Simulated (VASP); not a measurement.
# Cs2YInF6 (Fm-3m) in VASP: further runs

Runs on Cs2YInF6. Level: PBEsol. Tasks: single point, relaxation of cell and atoms.

All numbers are computed with VASP 6.6.1; they aren't measurements. Logs are shortened: lines on timing, memory, paths and dates and some standing lists are left out, and cuts for length are marked.

## Step 1: The cell of the first run

The structure is cubic, space group Fm-3m (No. 225). Conventional cell: a = 9.530 Å, b = 9.530 Å, c = 9.530 Å, α = 90.00°, β = 90.00°, γ = 90.00°. Cs (site symmetry -43m) has 12 F at 3.38 Å and 4 Y at 4.13 Å and 4 In at 4.13 Å within 4.4 Å. Within 2.9 Å of Y (site symmetry m-3m) lie 6 F at 2.16 Å. Within 3.4 Å of In (site symmetry m-3m) lie 6 F at 2.61 Å. Within 2.9 Å of F (site symmetry 4mm) lie 1 Y at 2.16 Å and 1 In at 2.61 Å.

## Step 2: Single point, PBEsol

Input file INCAR:

```
SYSTEM = Cs2YInF6
PREC = Accurate
ENCUT = 520
EDIFF = 1E-6
ISMEAR = 0
SIGMA = 0.01
LREAL = .FALSE.
LASPH = .TRUE.
NELM = 80
ALGO = Normal
ISIF = 2
LWAVE = .FALSE.
LCHARG = .TRUE.
GGA = PS
LELF = .TRUE.
LVHAR = .TRUE.
NBANDS = 53
```

Input file KPOINTS:

```
regular mesh
0
G
  5 5 5
  0 0 0
```

Input file POSCAR:

```
Cs2YInF6
1.0
    0.0000000000      4.7652239908      4.7652239908
    4.7652239908      0.0000000000      4.7652239908
    4.7652239908      4.7652239908      0.0000000000
Cs Y In F
2 1 1 6
Direct
    0.7500000000      0.7500000000      0.7500000000
    0.2500000000      0.2500000000      0.2500000000
    0.0000000000      0.0000000000      0.0000000000
    0.5000000000      0.5000000000      0.5000000000
    0.7734966405      0.2265033595      0.2265033595
    0.2265033595      0.2265033595      0.7734966405
    0.2265033595      0.7734966405      0.7734966405
    0.2265033595      0.7734966405      0.2265033595
    0.7734966405      0.2265033595      0.7734966405
    0.7734966405      0.7734966405      0.2265033595
```

Potentials or basis: VASP PAW PBE potentials, release 64 (Cs_sv, Y_sv, In_d, F).

Command:

```bash
$ cat potpaw_PBE.64/Cs_sv/POTCAR potpaw_PBE.64/Y_sv/POTCAR potpaw_PBE.64/In_d/POTCAR potpaw_PBE.64/F/POTCAR > POTCAR
$ mpirun -np 1 vasp_std > vasp.out
```

OUTCAR:

```text
SYSTEM = Cs2YInF6
   PREC = Accurate
   ENCUT = 520
   EDIFF = 1E-6
   ISMEAR = 0
   LREAL = .FALSE.
   LASPH = .TRUE.
   NELM = 80
   ISIF = 2
   GGA = PS

 ion  position               nearest neighbor table
   1  0.750  0.750  0.750-
   2  0.250  0.250  0.250-
   3  0.000  0.000  0.000-   5 2.16   6 2.16   7 2.16   8 2.16   9 2.16  10 2.16
   4  0.500  0.500  0.500-   5 2.61   6 2.61   7 2.61   8 2.61   9 2.61  10 2.61
   5  0.773  0.227  0.227-   3 2.16   4 2.61
   6  0.227  0.227  0.773-   3 2.16   4 2.61
   7  0.227  0.773  0.773-   3 2.16   4 2.61
   8  0.227  0.773  0.227-   3 2.16   4 2.61
   9  0.773  0.227  0.773-   3 2.16   4 2.61
  10  0.773  0.773  0.227-   3 2.16   4 2.61

  LATTYP: Found a face centered cubic cell.
 ALAT       =     9.5304479816

  Lattice vectors:

 A1 = (   0.0000000000,   4.7652239908,   4.7652239908)
 A2 = (   4.7652239908,   0.0000000000,   4.7652239908)
 A3 = (   4.7652239908,   4.7652239908,   0.0000000000)

Analysis of symmetry for initial positions (statically):
=====================================================================
 Subroutine PRICEL returns:
 Original cell was already a primitive cell.

 Routine SETGRP: Setting up the symmetry group for a
 face centered cubic supercell.

 Subroutine GETGRP returns: Found 48 space group operations
 (whereof 48 operations were pure point group operations)
 out of a pool of 48 trial point group operations.

The static configuration has the point symmetry O_h .

Analysis of symmetry for dynamics (positions and initial velocities):
=====================================================================
 Subroutine PRICEL returns:
 Original cell was already a primitive cell.

 Routine SETGRP: Setting up the symmetry group for a
 face centered cubic supercell.

 Subroutine GETGRP returns: Found 48 space group operations
 (whereof 48 operations were pure point group operations)
 out of a pool of 48 trial point group operations.

The dynamic configuration has the point symmetry O_h .

 Subroutine INISYM returns: Found 48 space group operations
 (whereof 48 operations are pure point group operations),
 and found     1 'primitive' translations

----------------------------------------------------------------------------------------

                                     Primitive cell

  volume of cell :     216.4113

  direct lattice vectors                    reciprocal lattice vectors
     0.000000000  4.765223991  4.765223991    -0.104926862  0.104926862  0.104926862
     4.765223991  0.000000000  4.765223991     0.104926862 -0.104926862  0.104926862
     4.765223991  4.765223991  0.000000000     0.104926862  0.104926862 -0.104926862

  length of vectors
     6.739044396  6.739044396  6.739044396     0.181738656  0.181738656  0.181738656

  position of ions in fractional coordinates (direct lattice)
     0.750000000  0.750000000  0.750000000
     0.250000000  0.250000000  0.250000000
     0.000000000  0.000000000  0.000000000
     0.500000000  0.500000000  0.500000000
     0.773496640  0.226503360  0.226503360
     0.226503360  0.226503360  0.773496640
     0.226503360  0.773496640  0.773496640
     0.226503360  0.773496640  0.226503360
     0.773496640  0.226503360  0.773496640
     0.773496640  0.773496640  0.226503360

  ion indices of the primitive-cell ions
   primitive index   ion index
                 1           1
                 2           2
                 3           3
                 4           4
                 5           5
                 6           6
                 7           7
                 8           8
                 9           9
                10          10

----------------------------------------------------------------------------------------

 KPOINTS: regular mesh

Automatic generation of k-mesh.
 Grid dimensions read from file:
 generate k-points for:    5    5    5

 Generating k-lattice:

  Cartesian coordinates                     Fractional coordinates (reciprocal lattice)
    -0.020985372  0.020985372  0.020985372     0.200000000  0.000000000  0.000000000
     0.020985372 -0.020985372  0.020985372     0.000000000  0.200000000  0.000000000
     0.020985372  0.020985372 -0.020985372     0.000000000  0.000000000  0.200000000

  Length of vectors
     0.036347731  0.036347731  0.036347731

  Shift w.r.t. Gamma in fractional coordinates (k-lattice)
     0.000000000  0.000000000  0.000000000

 Subroutine IBZKPT returns following result:
 ===========================================

 Found     10 irreducible k-points:

 Following reciprocal coordinates:
            Coordinates               Weight
  0.000000  0.000000  0.000000      1.000000
  0.200000  0.000000  0.000000      8.000000
  0.400000  0.000000  0.000000      8.000000
  0.200000  0.200000  0.000000      6.000000
  0.400000  0.200000  0.000000     24.000000
 -0.400000  0.200000  0.000000     24.000000
 -0.200000  0.200000  0.000000     12.000000
  0.400000  0.400000  0.000000      6.000000
 -0.400000  0.400000  0.000000     12.000000
 -0.400000  0.400000  0.200000     24.000000
   k-points           NKPTS =     10   k-points in BZ     NKDIM =     10   number of bands    NBANDS=     53
   number of dos      NEDOS =    301   number of ions     NIONS =     10
   total plane-waves  NPLWV = 125000
   dimension x,y,z NGX =    50 NGY =   50 NGZ =   50
   dimension x,y,z NGXF=   100 NGYF=  100 NGZF=  100
   ions per type =               2   1   1   6
   NGX,Y,Z   is equivalent  to a cutoff of  12.33, 12.33, 12.33 a.u.
   NGXF,Y,Z  is equivalent  to a cutoff of  24.67, 24.67, 24.67 a.u.
 SYSTEM =  Cs2YInF6
   PREC   = accura    normal or accurate (medium, high low for compatibility)
   ISTART =      0    job   : 0-new  1-cont  2-samecut
   ICHARG =      2    charge: 1-file 2-atom 10-const
   ISPIN  =      1    spin polarized calculation?
   LNONCOLLINEAR =      F non collinear calculations
   LSORBIT =      F    spin-orbit coupling
   LASPH  =      T    aspherical Exc in radial PAW
   ENCUT  =  520.0 eV  38.22 Ry    6.18 a.u.  12.53 12.53 12.53*2*pi/ulx,y,z
   NELM   =     80;   NELMIN=  2; NELMDL= -5     # of ELM steps
   EDIFF  = 0.1E-05   stopping-criterion for ELM
   LREAL  =      F    real-space projection
   EDIFFG = 0.1E-04   stopping-criterion for IOM
   NSW    =      0    number of steps for IOM
   IBRION =     -1    ionic relax: 0-MD 1-quasi-New 2-CG
   NFREE  =      0    steps in history (QN), initial steepest desc. (CG)
   ISIF   =      2    stress and relaxation
   ISYM   =      2    0-nonsym 1-usesym 2-fastsym
   POTIM  = 0.5000    time-step for ionic-motion
   TEBEG  =    0.0;   TEEND  =   0.0 temperature during run
   PSTRESS=    0.0 pullay stress
   NELECT =      84.0000    total number of electrons
   NUPDOWN=      -1.0000    fix difference up-down
   EMIN   =  10.00;   EMAX   =-10.00  energy-range for DOS
   EFERMI =   0.00;   METHOD = LEGACY
   ISMEAR =     0;   SIGMA  =   0.01  broadening in eV -4-tet -1-fermi 0-gaus
   EFERMI_NEDOS =   21; number of points for ismear=-14 and -15
   IALGO  =     38    algorithm
   IMIX   =      4    mixing-type and parameters
     AMIX     =   0.40;   BMIX     =  1.00
     AMIX_MAG =   1.60;   BMIX_MAG =  1.00
  volume/ion in A,a.u.               =      21.64       146.04
  Fermi-wavevector in a.u.,A,eV,Ry     =   1.194193  2.256698 19.403234  1.426097
  Thomas-Fermi vector in A             =   2.330189
   LORBIT       =      0    0 simple, 1 ext, 2 COOP (PROOUT), +10 PAW based schemes
   GGA     = PS    functional components
   LHFCALC =     F    Hartree Fock is set to
   AEXX    =    0.0000 exact exchange contribution
   IVDW    =     0    specifies the selected vdW correction
   LEPSILON=     F    determine dielectric tensor
   LRPA    =     F    only Hartree local field effects (RPA)
 non-spin polarized calculation
 Gauss-broadening in eV      SIGMA  =   0.01
  energy-cutoff  :      520.00
  volume of cell :      216.41
 maximum number of plane-waves:      5865
 NGX is ok and might be reduce to    50
   NGX = 25   NGY = 25   NGZ = 25

 number of electron      83.9999996 magnetization

 Free energy of the ion-electron system (eV)
  ---------------------------------------------------
  ext. energy  EPLUGINS =         0.00000000
  ---------------------------------------------------
  free energy    TOTEN  =       -54.07981361 eV

  energy without entropy =      -54.07981361  energy(sigma->0) =      -54.07981361

 E-fermi :   1.1452     XC(G=0):  -8.8425

 val. band max:        1.0578733183   @ k =   0.4000   0.0000   0.0000
 cond. band min:       4.8211348239   @ k =   0.2000   0.2000   0.0000
 fundamental gap:      3.7632615056
 Fermi energy:         1.1452048065

 k-point     1 :       0.0000    0.0000    0.0000
  band No.  band energies     occupation
      1     -39.6730      2.00000
      2     -21.9390      2.00000
      3     -21.9390      2.00000
      4     -21.9390      2.00000
      5     -21.1201      2.00000
      6     -21.0331      2.00000
[... 45 lines left out ...]
     52       8.9444      0.00000
     53       8.9684      0.00000

 k-point     2 :       0.2000    0.0000    0.0000
  band No.  band energies     occupation
      1     -39.6730      2.00000
      2     -21.9473      2.00000
      3     -21.9382      2.00000
      4     -21.9382      2.00000
      5     -21.1000      2.00000
      6     -21.0351      2.00000
[... 45 lines left out ...]
     52       8.0281      0.00000
     53       8.4293      0.00000
[... 390 lines left out ...]
     52       7.8505      0.00000
     53       8.3528      0.00000

 k-point    10 :      -0.4000    0.4000    0.2000
  band No.  band energies     occupation
      1     -39.6730      2.00000
      2     -21.9498      2.00000
      3     -21.9429      2.00000
      4     -21.9398      2.00000
      5     -21.0565      2.00000
      6     -21.0481      2.00000
[... 45 lines left out ...]
     52       7.5696      0.00000
     53       8.0523      0.00000

------------------------ aborting loop because EDIFF is reached ----------------------------------------

  FORCE on cell =-STRESS in cart. coord.  units (eV):
  Direction    XX          YY          ZZ          XY          YZ          ZX
  --------------------------------------------------------------------------------------
  -------------------------------------------------------------------------------------
  Total       -0.1904692     -0.1904692     -0.1904692      0.0000000      0.0000000     -0.0000000
  in kB       -1.4101175     -1.4101175     -1.4101175      0.0000000      0.0000000     -0.0000000
  external PRESSURE =      -1.4101175 kB  Pullay stress =       0.0000000 kB

 VOLUME and BASIS-vectors are now :
 -----------------------------------------------------------------------------
  energy-cutoff  :      520.00
  volume of cell :      216.41
      direct lattice vectors                 reciprocal lattice vectors
     0.000000000  4.765223991  4.765223991    -0.104926862  0.104926862  0.104926862
     4.765223991  0.000000000  4.765223991     0.104926862 -0.104926862  0.104926862
     4.765223991  4.765223991  0.000000000     0.104926862  0.104926862 -0.104926862

 POSITION                                       TOTAL-FORCE (eV/Angst)
 -----------------------------------------------------------------------------------
      7.14784      7.14784      7.14784         0.000000      0.000000     -0.000000
      2.38261      2.38261      2.38261        -0.000000      0.000000     -0.000000
      0.00000      0.00000      0.00000         0.000000      0.000000     -0.000000
      4.76522      4.76522      4.76522         0.000000      0.000000     -0.000000
      2.15868      4.76522      4.76522         0.015403      0.000000      0.000000
      4.76522      4.76522      2.15868         0.000000      0.000000      0.015403
      7.37177      4.76522      4.76522        -0.015403      0.000000      0.000000
      4.76522      2.15868      4.76522         0.000000      0.015403      0.000000
      4.76522      7.37177      4.76522         0.000000     -0.015403      0.000000
      4.76522      4.76522      7.37177         0.000000      0.000000     -0.015403
 -----------------------------------------------------------------------------------
    total drift:                                0.000000      0.000000      0.000000

  FREE ENERGIE OF THE ION-ELECTRON SYSTEM (eV)
  ---------------------------------------------------
  free  energy   TOTEN  =       -54.0798136106 eV

  energy  without entropy=      -54.0798136106  energy(sigma->0) =      -54.07981361
```

Run time: 91 s. Hardware: 1 thread of Intel Xeon 6975P-C (Granite Rapids), shared host; peak memory 0.42 GiB.

What came out:

| Quantity | Value |
| --- | --- |
| Free energy | -54.0798 eV |
| Pressure | -0.1 GPa |
| Largest force | 0.015 eV/Å |
| Band gap on the k mesh | 3.76 eV (least direct gap 3.99 eV) |

Forces in eV/Å, atoms in the order of the input:
```
Cs   0.000  0.000  0.000
Cs   0.000  0.000  0.000
Y    0.000  0.000  0.000
In   0.000  0.000  0.000
F    0.015  0.000  0.000
F    0.000  0.000  0.015
F   -0.015  0.000  0.000
F    0.000  0.015  0.000
F    0.000 -0.015  0.000
F    0.000  0.000 -0.015
```

Levels at points of the mesh, in eV from the valence-band top:
| k point | band 39 | band 40 | band 41 | band 42 | band 43 | band 44 | band 45 | band 46 |
| --- | --- | --- | --- | --- | --- | --- | --- | --- |
| (0.00, 0.00, 0.00) | -3.13 | -3.13 | -3.13 | -0.53 | 4.22 | 4.22 | 4.22 | 4.73 |

Caveat: the PAW data sets were made with another functional, which shifts forces and pressure a little; spin-orbit coupling is left out, which moves the levels of the heavy elements; an odd mesh through Γ misses points on the zone boundary, where band edges can lie.

[end of part 1 of 2]
